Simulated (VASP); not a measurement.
# CdTe (P1) in VASP: a series of runs, part 2 of 2

VASP 6.6.1.

## Step 3: Single point, LDA

INCAR

```
ALGO     = Normal         # electronic algorithm
EDIFF    = 1E-7           # SCF threshold, eV
ENCUT    = 520            # plane-wave cutoff, eV
ISIF     = 2              # what is computed and relaxed
ISMEAR   = 0              # smearing method
LASPH    = True           # aspherical terms in the spheres
LCHARG   = False          # write CHGCAR
LREAL    = Auto         
LWAVE    = False          # write WAVECAR
NBANDS   = 86             # bands
NELM     = 60             # most SCF steps
PREC     = Accurate       # precision mode
SIGMA    = 0.01           # smearing width, eV
```

KPOINTS

```
k-points
0
Gamma
  2 2 2
```

POSCAR

```
CdTe
1.0
    0.0000000000      6.4820000000      6.4820000000
    6.4820000000      0.0000000000      6.4820000000
    6.4820000000      6.4820000000      0.0000000000
Cd Te
8 8
Direct
    0.0029045538     -0.0167910955      0.0147461288
    0.5084120421     -0.0054687772      0.0010998873
   -0.0061339526      0.4885558818      0.0071586821
    0.4988028569      0.5051273271     -0.0075775922
   -0.0027431145      0.0017147222      0.5023786389
    0.4890787738      0.0107035542      0.5046381148
    0.0064161162      0.5104683183      0.4917515734
    0.4923903987      0.5011800905      0.4994234096
    0.3802289893      0.3750229475      0.3678591690
    0.8789724301      0.3757264902      0.3718499810
    0.3799729721      0.8822017118      0.3677127090
    0.8712468332      0.8753359228      0.3807805618
    0.3725631923      0.3754587179      0.8704878029
    0.8745603711      0.3737251110      0.8741325528
    0.3760394237      0.8769520095      0.8745455657
    0.8759941708      0.8695503240      0.8806336282
```

Potentials or basis: VASP PAW LDA potentials, release 64 (Cd, Te).

The run is started by

```sh
$ cat potpaw_LDA.64/Cd/POTCAR potpaw_LDA.64/Te/POTCAR > POTCAR
$ mpirun -np 1 vasp_std > vasp.out
```

OUTCAR:

```text
EDIFF = 1E-7
   ENCUT = 520
   ISIF = 2
   ISMEAR = 0
   LASPH = True
   LREAL = Auto
   NELM = 60
   PREC = Accurate

 ion  position               nearest neighbor table
   1  0.003  0.983  0.015-  12 2.74  15 2.80  16 2.81  14 2.92
   2  0.508  0.995  0.001-  11 2.75  16 2.75  15 2.82  13 2.85
   3  0.994  0.489  0.007-  10 2.73  14 2.75  13 2.84  16 2.85
   4  0.499  0.505  0.992-  15 2.78   9 2.81  14 2.81  13 2.83
   5  0.997  0.002  0.502-  12 2.80  10 2.80  16 2.83  11 2.87
   6  0.489  0.011  0.505-   9 2.73  15 2.77  11 2.81  12 2.86
[... 8 lines left out ...]
  15  0.376  0.877  0.875-   6 2.77   4 2.78   1 2.80   2 2.82
  16  0.876  0.870  0.881-   2 2.75   1 2.81   5 2.83   3 2.85

  LATTYP: Found a face centered cubic cell.
 ALAT       =    12.9640000000

  Lattice vectors:

 A1 = (   0.0000000000,   6.4820000000,   6.4820000000)
 A2 = (   6.4820000000,   0.0000000000,   6.4820000000)
 A3 = (   6.4820000000,   6.4820000000,   0.0000000000)

Analysis of symmetry for initial positions (statically):
=====================================================================
 Subroutine PRICEL returns:
 Original cell was already a primitive cell.

 Routine SETGRP: Setting up the symmetry group for a
 face centered cubic supercell.

 Subroutine GETGRP returns: Found  1 space group operations
 (whereof  1 operations were pure point group operations)
 out of a pool of 48 trial point group operations.

The static configuration has the point symmetry C_1 .

Analysis of symmetry for dynamics (positions and initial velocities):
=====================================================================
 Subroutine PRICEL returns:
 Original cell was already a primitive cell.

 Routine SETGRP: Setting up the symmetry group for a
 face centered cubic supercell.

 Subroutine GETGRP returns: Found  1 space group operations
 (whereof  1 operations were pure point group operations)
 out of a pool of 48 trial point group operations.

[... 135 lines left out ...]
   LORBIT       =      0    0 simple, 1 ext, 2 COOP (PROOUT), +10 PAW based schemes
   GGA     = CA    functional components
   LHFCALC =     F    Hartree Fock is set to
   AEXX    =    0.0000 exact exchange contribution
   IVDW    =     0    specifies the selected vdW correction
   LEPSILON=     F    determine dielectric tensor
   LRPA    =     F    only Hartree local field effects (RPA)
 non-spin polarized calculation
 Gauss-broadening in eV      SIGMA  =   0.01
  energy-cutoff  :      520.00
  volume of cell :      544.70
 maximum number of plane-waves:     14684
 NGX is ok and might be reduce to    70
   NGX = 35   NGY = 35   NGZ = 35

 number of electron     144.0000002 magnetization

 Free energy of the ion-electron system (eV)
  ---------------------------------------------------
  ext. energy  EPLUGINS =         0.00000000
  ---------------------------------------------------
  free energy    TOTEN  =       -47.65898810 eV

  energy without entropy =      -47.65898810  energy(sigma->0) =      -47.65898810

 E-fermi :   2.2526     XC(G=0):  -8.9374

 val. band max:        2.2072031639   @ k =   0.0000   0.0000   0.0000
 cond. band min:       2.7118778910   @ k =   0.0000   0.0000   0.0000
 fundamental gap:      0.5046747271
 Fermi energy:         2.2526388286

 k-point     1 :       0.0000    0.0000    0.0000
  band No.  band energies     occupation
      1      -9.0954      2.00000
      2      -8.7724      2.00000
      3      -8.7306      2.00000
      4      -8.6736      2.00000
      5      -8.5778      2.00000
      6      -8.5259      2.00000
[... 685 lines left out ...]
     83       6.6890      0.00000
     84       6.7064      0.00000
 [bands above 84 left out]

------------------------ aborting loop because EDIFF is reached ----------------------------------------

  FORCE on cell =-STRESS in cart. coord.  units (eV):
  Direction    XX          YY          ZZ          XY          YZ          ZX
  --------------------------------------------------------------------------------------
  -------------------------------------------------------------------------------------
  Total       -2.8841278     -2.9787091     -3.1339675      0.8876978     -0.7365285     -0.1825762
  in kB       -8.4833621     -8.7615631     -9.2182397      2.6110708     -2.1664220     -0.5370290
  external PRESSURE =      -8.8210550 kB  Pullay stress =       0.0000000 kB

 VOLUME and BASIS-vectors are now :
 -----------------------------------------------------------------------------
  energy-cutoff  :      520.00
  volume of cell :      544.70
      direct lattice vectors                 reciprocal lattice vectors
     0.000000000  6.482000000  6.482000000    -0.077136686  0.077136686  0.077136686
     6.482000000  0.000000000  6.482000000     0.077136686 -0.077136686  0.077136686
     6.482000000  6.482000000  0.000000000     0.077136686  0.077136686 -0.077136686

 POSITION                                       TOTAL-FORCE (eV/Angst)
 -----------------------------------------------------------------------------------
      6.46874      0.11441      6.39199         0.050270     -0.385818      0.300199
      6.45368      3.30266      9.74208         0.074981     -0.315936      0.123960
      3.21322      6.48864      9.60906        -0.051922     -0.080863      0.341046
      9.70712      9.66612      6.50748        -0.205581      0.012934     -0.027157
      3.26753      9.72064      6.47533        -0.021208      0.171762      0.125421
      3.34044      6.44127      3.23959        -0.341529      0.143349     -0.093627
[... 8 lines left out ...]
     11.35321      8.10629      8.12189         0.108440      0.046638     -0.043703
     11.34469     11.38646     11.31462        -0.257527      0.087475      0.160798
 -----------------------------------------------------------------------------------
    total drift:                               -0.005330     -0.000937     -0.001980

  FREE ENERGIE OF THE ION-ELECTRON SYSTEM (eV)
  ---------------------------------------------------
  free  energy   TOTEN  =       -47.6589880995 eV

  energy  without entropy=      -47.6589880995  energy(sigma->0) =      -47.65898810
```

stdout:

```text
POSCAR found type information on POSCAR CdTe
 POSCAR found :  2 types and      16 ions
 scaLAPACK will be used
 LDA part: xc-table for (Slater(with rela. corr.)+CA(PZ))
 , standard interpolation
 POSCAR, INCAR and KPOINTS ok, starting setup
 FFT: planning ... GRIDC
 FFT: planning ... GRID_SOFT
 FFT: planning ... GRID
 WAVECAR not read
 entering main loop
```

It took 5.4 min on 1 thread of Intel Xeon 6975P-C (Granite Rapids), shared host; peak memory 0.64 GiB.

Results:

* Free energy: -47.6590 eV
* Pressure: -0.9 GPa
* Largest force: 0.510 eV/Å
* Band gap on the k mesh: 0.50 eV, direct

Forces on the atoms (eV/Å):
```
Cd   0.050 -0.386  0.300
Cd   0.075 -0.316  0.124
Cd  -0.052 -0.081  0.341
Cd  -0.206  0.013 -0.027
Cd  -0.021  0.172  0.125
Cd  -0.342  0.143 -0.094
Cd  -0.129  0.176 -0.431
Cd   0.014  0.135  0.372
Te   0.172 -0.252  0.118
Te   0.412  0.115 -0.238
Te   0.161  0.135 -0.464
Te   0.313 -0.079  0.001
Te   0.069  0.144 -0.065
Te  -0.367 -0.053 -0.180
Te   0.108  0.047 -0.044
Te  -0.258  0.087  0.161
```

Caveat: spin-orbit coupling is left out, which moves the levels of the heavy elements. As with any semilocal functional, this LDA gap is likely too small.
